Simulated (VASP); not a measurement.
Set up this calculation in VASP 6.6.1, as the native input.

| Item | Value |
| --- | --- |
| Task | single point |
| Functional | PBE |
| Potentials or basis | VASP PAW PBE potentials, release 64 (Pb_d, Ca_sv, O) |
| Cutoff | 450 eV |
| k mesh | 2 × 2 × 2 |
| Occupations | gaussian, width 0.05 eV |
| Spin | no spin polarisation |
| Cell repeated | 2 × 2 × 3 |
| Further INCAR settings | LREAL = Auto; ALGO = Fast; EDIFF = 1e-05; NBANDS = 336 |

The structure of Ca3PbO lies in POSCAR:

```
Ca3PbO
1.0
    9.6940000000      0.0000000000      0.0000000000
    0.0000000000      9.6940000000      0.0000000000
    0.0000000000      0.0000000000     14.5410000000
Pb Ca O
12 36 12
Direct
    0.0010690000      0.0025430000      0.0006820000
   -0.0040330000      0.0028020000      0.3342540000
   -0.0016620000      0.0017980000      0.6674190000
    0.0009100000      0.5000880000      0.0011280000
   -0.0022790000      0.4994960000      0.3323390000
    0.0018530000      0.5001230000      0.6660630000
    0.4975800000     -0.0007960000      0.0000170000
    0.4991470000      0.0040050000      0.3354100000
    0.4916100000     -0.0058460000      0.6663060000
    0.4986930000      0.5006610000      0.0004480000
    0.5065540000      0.4965590000      0.3325540000
    0.5063220000      0.5020010000      0.6680350000
    0.2484090000      0.2449000000      0.0003460000
    0.2503370000      0.2462020000      0.3319240000
    0.2497770000      0.2470760000      0.6664640000
    0.2502950000      0.7501100000     -0.0010450000
    0.2518370000      0.7527580000      0.3339950000
    0.2474680000      0.7522640000      0.6656320000
    0.7527210000      0.2466830000      0.0018870000
    0.7499380000      0.2461350000      0.3326860000
    0.7501670000      0.2508440000      0.6646400000
    0.7465730000      0.7506180000     -0.0009630000
    0.7507290000      0.7523500000      0.3299320000
    0.7507870000      0.7537900000      0.6660530000
    0.2474910000      0.0023280000      0.1671900000
    0.2527720000     -0.0010680000      0.4969430000
    0.2496600000     -0.0013800000      0.8349330000
    0.2505990000      0.4949530000      0.1642010000
    0.2527350000      0.5021040000      0.4986790000
    0.2499970000      0.5013790000      0.8343000000
    0.7527120000      0.0007940000      0.1664710000
    0.7491990000      0.0032670000      0.4953560000
    0.7495710000      0.0001020000      0.8303930000
    0.7510300000      0.4979840000      0.1684460000
    0.7496110000      0.5020710000      0.5025150000
    0.7511850000      0.4972900000      0.8302090000
    0.0054260000      0.2496560000      0.1652460000
    0.0004460000      0.2494080000      0.5017580000
    0.0001050000      0.2500430000      0.8318590000
    0.0014530000      0.7468000000      0.1680400000
    0.0047160000      0.7452820000      0.4949120000
    0.0019090000      0.7578850000      0.8312680000
    0.4961290000      0.2518230000      0.1649320000
    0.4984340000      0.2489230000      0.5010980000
    0.4987460000      0.2508600000      0.8329690000
    0.4973860000      0.7490100000      0.1647060000
    0.5000200000      0.7465220000      0.4977450000
    0.5045090000      0.7498350000      0.8332220000
    0.2515830000      0.2486980000      0.1661950000
    0.2513160000      0.2508740000      0.4976080000
    0.2525790000      0.2481730000      0.8311550000
    0.2472130000      0.7487910000      0.1700240000
    0.2463620000      0.7504950000      0.4955890000
    0.2499950000      0.7527840000      0.8328450000
    0.7480520000      0.2507160000      0.1681110000
    0.7520540000      0.2561040000      0.5004320000
    0.7481670000      0.2496100000      0.8331840000
    0.7503370000      0.7499070000      0.1670260000
    0.7448290000      0.7525670000      0.4988140000
    0.7463690000      0.7519740000      0.8360510000
```

The cell isn't the ideal one: supercell [2, 2, 3], atoms moved at random, drawn with an rms of 0.05 Å.

One way to write it, as run:

INCAR

```
PREC = Accurate
ENCUT = 450
EDIFF = 1E-5
ISMEAR = 0
SIGMA = 0.05
LREAL = Auto
LASPH = True
NELM = 100
ALGO = Fast
ISIF = 2
LWAVE = False
LCHARG = False
GGA = PE
NBANDS = 336
NSIM = 16
LUSENCCL = False
```

KPOINTS

```
Automatic mesh
0
Gamma
  2 2 2
```

Potentials or basis: VASP PAW PBE potentials, release 64 (Pb_d, Ca_sv, O).

Launch:

```sh
$ cat potpaw_PBE.64/Pb_d/POTCAR potpaw_PBE.64/Ca_sv/POTCAR potpaw_PBE.64/O/POTCAR > POTCAR
$ mpirun -np 1 vasp_std > vasp.out
```

Results of the run:

The largest force is 0.492 eV/Å. The band gap on the k mesh is none (metal or under the smearing width).

Run time: 5.9 min on 1 × NVIDIA H100 80GB with 1 thread of AMD EPYC 7R13 Processor (Zen 3) (shared host), peak memory 4.5 GiB.
